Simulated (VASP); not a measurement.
# BaInGe (P3m1) in VASP: single point with LDA

Aim: the single point of BaInGe with LDA.

Program: VASP 6.6.1. These are calculated values, not measurements. Logs are shortened: lines on timing, memory, paths and dates and some standing lists are left out, and cuts for length are marked.

**1. The cell of the first run**

Symmetry: P3m1, No. 156, trigonal system. The conventional cell has a = 4.713 Å, b = 4.713 Å, c = 5.094 Å, α = 90.00°, β = 90.00°, γ = 120.00°. Ba (site symmetry 3m) has 6 Ge at 3.56 to 3.90 Å and 6 In at 3.63 to 3.83 Å and 6 Ba at 4.71 Å within 4.8 Å. In (site symmetry 3m) has 3 Ge at 2.75 Å and 6 Ba at 3.63 to 3.83 Å within 3.9 Å. Within 3.6 Å of Ge (site symmetry 3m) lie 3 In at 2.75 Å and 3 Ba at 3.56 Å.

**2. Single point, LDA**

INCAR

```
PREC = Accurate
ENCUT = 500
EDIFF = 1E-6
ISMEAR = -1
SIGMA = 0.1
LREAL = F
LASPH = T
NELM = 120
ALGO = Normal
ISIF = 2
LWAVE = F
LCHARG = T
LELF = T
LVHAR = T
NBANDS = 26
GGA_COMPAT = F
```

KPOINTS

```
regular mesh
0
Gamma
  8 8 7
```

POSCAR

```
BaInGe
1.0
    4.7126100000      0.0000000000      0.0000000000
   -2.3563100000      4.0812400000      0.0000000000
    0.0000000000      0.0000000000      5.0943700000
Ba In Ge
1 1 1
Direct
    0.0000000000      0.0000000000      0.0067400000
    0.3333333333      0.6666666667      0.5355600000
    0.6666666667      0.3333333333      0.4577000000
```

Potentials or basis: VASP PAW LDA potentials, release 64 (Ba_sv, In_d, Ge_d).

Run with:

```sh
cat potpaw_LDA.64/Ba_sv/POTCAR potpaw_LDA.64/In_d/POTCAR potpaw_LDA.64/Ge_d/POTCAR > POTCAR
mpirun -np 1 vasp_std > vasp.out
```

OUTCAR:

```text
PREC = Accurate
   ENCUT = 500
   EDIFF = 1E-6
   ISMEAR = -1
   LREAL = F
   LASPH = T
   NELM = 120
   ISIF = 2

 ion  position               nearest neighbor table
   1  0.000  0.000  0.007-   3 3.56   3 3.56   3 3.56   2 3.63   2 3.63   2 3.63   2 3.83   2 3.83
                             2 3.83
   2  0.333  0.667  0.536-   3 2.75   3 2.75   3 2.75   1 3.63   1 3.63   1 3.63   1 3.83   1 3.83
                             1 3.83
   3  0.667  0.333  0.458-   2 2.75   2 2.75   2 2.75   1 3.56   1 3.56   1 3.56

  LATTYP: Found a hexagonal cell.
 ALAT       =     4.7126100000
 C/A-ratio  =     1.0810081887

  Lattice vectors:

 A1 = (   4.7126100000,   0.0000000000,   0.0000000000)
 A2 = (  -2.3563100000,   4.0812400000,   0.0000000000)
 A3 = (   0.0000000000,   0.0000000000,   5.0943700000)

Analysis of symmetry for initial positions (statically):
=====================================================================
 Subroutine PRICEL returns:
 Original cell was already a primitive cell.

 Routine SETGRP: Setting up the symmetry group for a
 hexagonal supercell.

 Subroutine GETGRP returns: Found  6 space group operations
 (whereof  6 operations were pure point group operations)
 out of a pool of 24 trial point group operations.

The static configuration has the point symmetry C_3v.

Analysis of symmetry for dynamics (positions and initial velocities):
=====================================================================
 Subroutine PRICEL returns:
 Original cell was already a primitive cell.

 Routine SETGRP: Setting up the symmetry group for a
 hexagonal supercell.

 Subroutine GETGRP returns: Found  6 space group operations
 (whereof  6 operations were pure point group operations)
 out of a pool of 24 trial point group operations.

The dynamic configuration has the point symmetry C_3v.

 Subroutine INISYM returns: Found  6 space group operations
 (whereof  6 operations are pure point group operations),
 and found     1 'primitive' translations

----------------------------------------------------------------------------------------

                                     Primitive cell

  volume of cell :      97.9815
[... 83 lines left out ...]
   ISTART =      0    job   : 0-new  1-cont  2-samecut
   ICHARG =      2    charge: 1-file 2-atom 10-const
   ISPIN  =      1    spin polarized calculation?
   LNONCOLLINEAR =      F non collinear calculations
   LSORBIT =      F    spin-orbit coupling
   LASPH  =      T    aspherical Exc in radial PAW
   ENCUT  =  500.0 eV  36.75 Ry    6.06 a.u.   8.59  8.59  9.29*2*pi/ulx,y,z
   NELM   =    120;   NELMIN=  2; NELMDL= -5     # of ELM steps
   EDIFF  = 0.1E-05   stopping-criterion for ELM
   LREAL  =      F    real-space projection
   EDIFFG = 0.1E-04   stopping-criterion for IOM
   NSW    =      0    number of steps for IOM
   IBRION =     -1    ionic relax: 0-MD 1-quasi-New 2-CG
   NFREE  =      0    steps in history (QN), initial steepest desc. (CG)
   ISIF   =      2    stress and relaxation
   ISYM   =      2    0-nonsym 1-usesym 2-fastsym
   POTIM  = 0.5000    time-step for ionic-motion
   TEBEG  =    0.0;   TEEND  =   0.0 temperature during run
   PSTRESS=    0.0 pullay stress
   NELECT =      37.0000    total number of electrons
   NUPDOWN=      -1.0000    fix difference up-down
   EMIN   =  10.00;   EMAX   =-10.00  energy-range for DOS
   EFERMI =   0.00;   METHOD = LEGACY
   ISMEAR =    -1;   SIGMA  =   0.10  broadening in eV -4-tet -1-fermi 0-gaus
   EFERMI_NEDOS =   21; number of points for ismear=-14 and -15
   IALGO  =     38    algorithm
   IMIX   =      4    mixing-type and parameters
     AMIX     =   0.40;   BMIX     =  1.00
     AMIX_MAG =   1.60;   BMIX_MAG =  1.00
  volume/ion in A,a.u.               =      32.66       220.40
  Fermi-wavevector in a.u.,A,eV,Ry     =   1.183298  2.236108 19.050789  1.400194
  Thomas-Fermi vector in A             =   2.319535
   LORBIT       =      0    0 simple, 1 ext, 2 COOP (PROOUT), +10 PAW based schemes
   GGA     = CA    functional components
   LHFCALC =     F    Hartree Fock is set to
   AEXX    =    0.0000 exact exchange contribution
   IVDW    =     0    specifies the selected vdW correction
   LEPSILON=     F    determine dielectric tensor
   LRPA    =     F    only Hartree local field effects (RPA)
 non-spin polarized calculation
  energy-cutoff  :      500.00
  volume of cell :       97.98
 maximum number of plane-waves:      2545
 NGX is ok and might be reduce to    36
   NGX = 17   NGY = 17   NGZ = 19

 number of electron      37.0000002 magnetization

 Free energy of the ion-electron system (eV)
  ---------------------------------------------------
  ext. energy  EPLUGINS =         0.00000000
  ---------------------------------------------------
  free energy    TOTEN  =       -12.14751638 eV

  energy without entropy =      -12.09168987  energy(sigma->0) =      -12.11960312

 E-fermi :   3.9319     XC(G=0):  -9.4371

 val. band max:        3.9077214082   @ k =   0.2500   0.0000   0.2857
 cond. band min:       3.9355585847   @ k =   0.1250   0.0000   0.0000
 fundamental gap:      0.0278371765
 Fermi energy:         3.9318668627

 k-point     1 :       0.0000    0.0000    0.0000
  band No.  band energies     occupation
      1     -24.1256      2.00000
      2     -20.5435      2.00000
      3     -20.5435      2.00000
      4     -20.4996      2.00000
      5     -20.4996      2.00000
      6     -20.4923      2.00000
[... 685 lines left out ...]
     25       8.9779      0.00000
     26       9.8550      0.00000

 [... further k-points ...]

------------------------ aborting loop because EDIFF is reached ----------------------------------------

  FORCE on cell =-STRESS in cart. coord.  units (eV):
  Direction    XX          YY          ZZ          XY          YZ          ZX
  --------------------------------------------------------------------------------------
  -------------------------------------------------------------------------------------
  Total       -2.6458655     -2.6458656     -1.5614612      0.0000032     -0.0000000     -0.0000000
  in kB      -43.2647535    -43.2647540    -25.5327534      0.0000530     -0.0000000     -0.0000000
  external PRESSURE =     -37.3540870 kB  Pullay stress =       0.0000000 kB

 VOLUME and BASIS-vectors are now :
 -----------------------------------------------------------------------------
  energy-cutoff  :      500.00
  volume of cell :       97.98
      direct lattice vectors                 reciprocal lattice vectors
     4.712610000  0.000000000  0.000000000     0.212196638  0.122512046  0.000000000
    -2.356310000  4.081240000  0.000000000     0.000000000  0.245023571  0.000000000
     0.000000000  0.000000000  5.094370000     0.000000000  0.000000000  0.196295126

 POSITION                                       TOTAL-FORCE (eV/Angst)
 -----------------------------------------------------------------------------------
      0.00000      0.00000      0.03434         0.000000      0.000000      0.013549
     -0.00000      2.72083      2.72834        -0.000000      0.000000      0.073491
      2.35630      1.36041      2.33169         0.000000      0.000000     -0.087039
 -----------------------------------------------------------------------------------
    total drift:                               -0.000031     -0.000000     -0.000208

  FREE ENERGIE OF THE ION-ELECTRON SYSTEM (eV)
  ---------------------------------------------------
  free  energy   TOTEN  =       -12.1475163809 eV

  energy  without entropy=      -12.0916898674  energy(sigma->0) =      -12.11960312
```

Run time: 3.2 min. Hardware: 1 thread of Intel Xeon (Emerald Rapids), shared host; peak memory 0.29 GiB.

What came out:

- Free energy: -12.1475 eV
- Pressure: -3.7 GPa
- Largest force: 0.087 eV/Å
- Band gap on the k mesh: zero (an odd number of electrons rules out a gap without spin polarisation)

Forces in eV/Å, atoms in the order of the input:
```
Ba   0.000  0.000  0.014
In   0.000  0.000  0.073
Ge   0.000  0.000 -0.087
```

Levels at points of the mesh, in eV from the Fermi level:
```csv
k point,band 15,band 16,band 17,band 18,band 19,band 20,band 21,band 22
"(0.00, 0.00, 0.00)",-9.47,-2.14,-1.05,-1.05,-0.66,0.18,2.79,2.79
"(0.50, 0.00, 0.00)",-8.13,-5.81,-1.69,-1.43,-0.29,1.39,2.08,2.75
```

Caveat: the cell stands under tension; spin-orbit coupling is left out, which moves the levels of the heavy elements.

The gap in the log of VASP goes by the Fermi energy; the results here count the filled bands.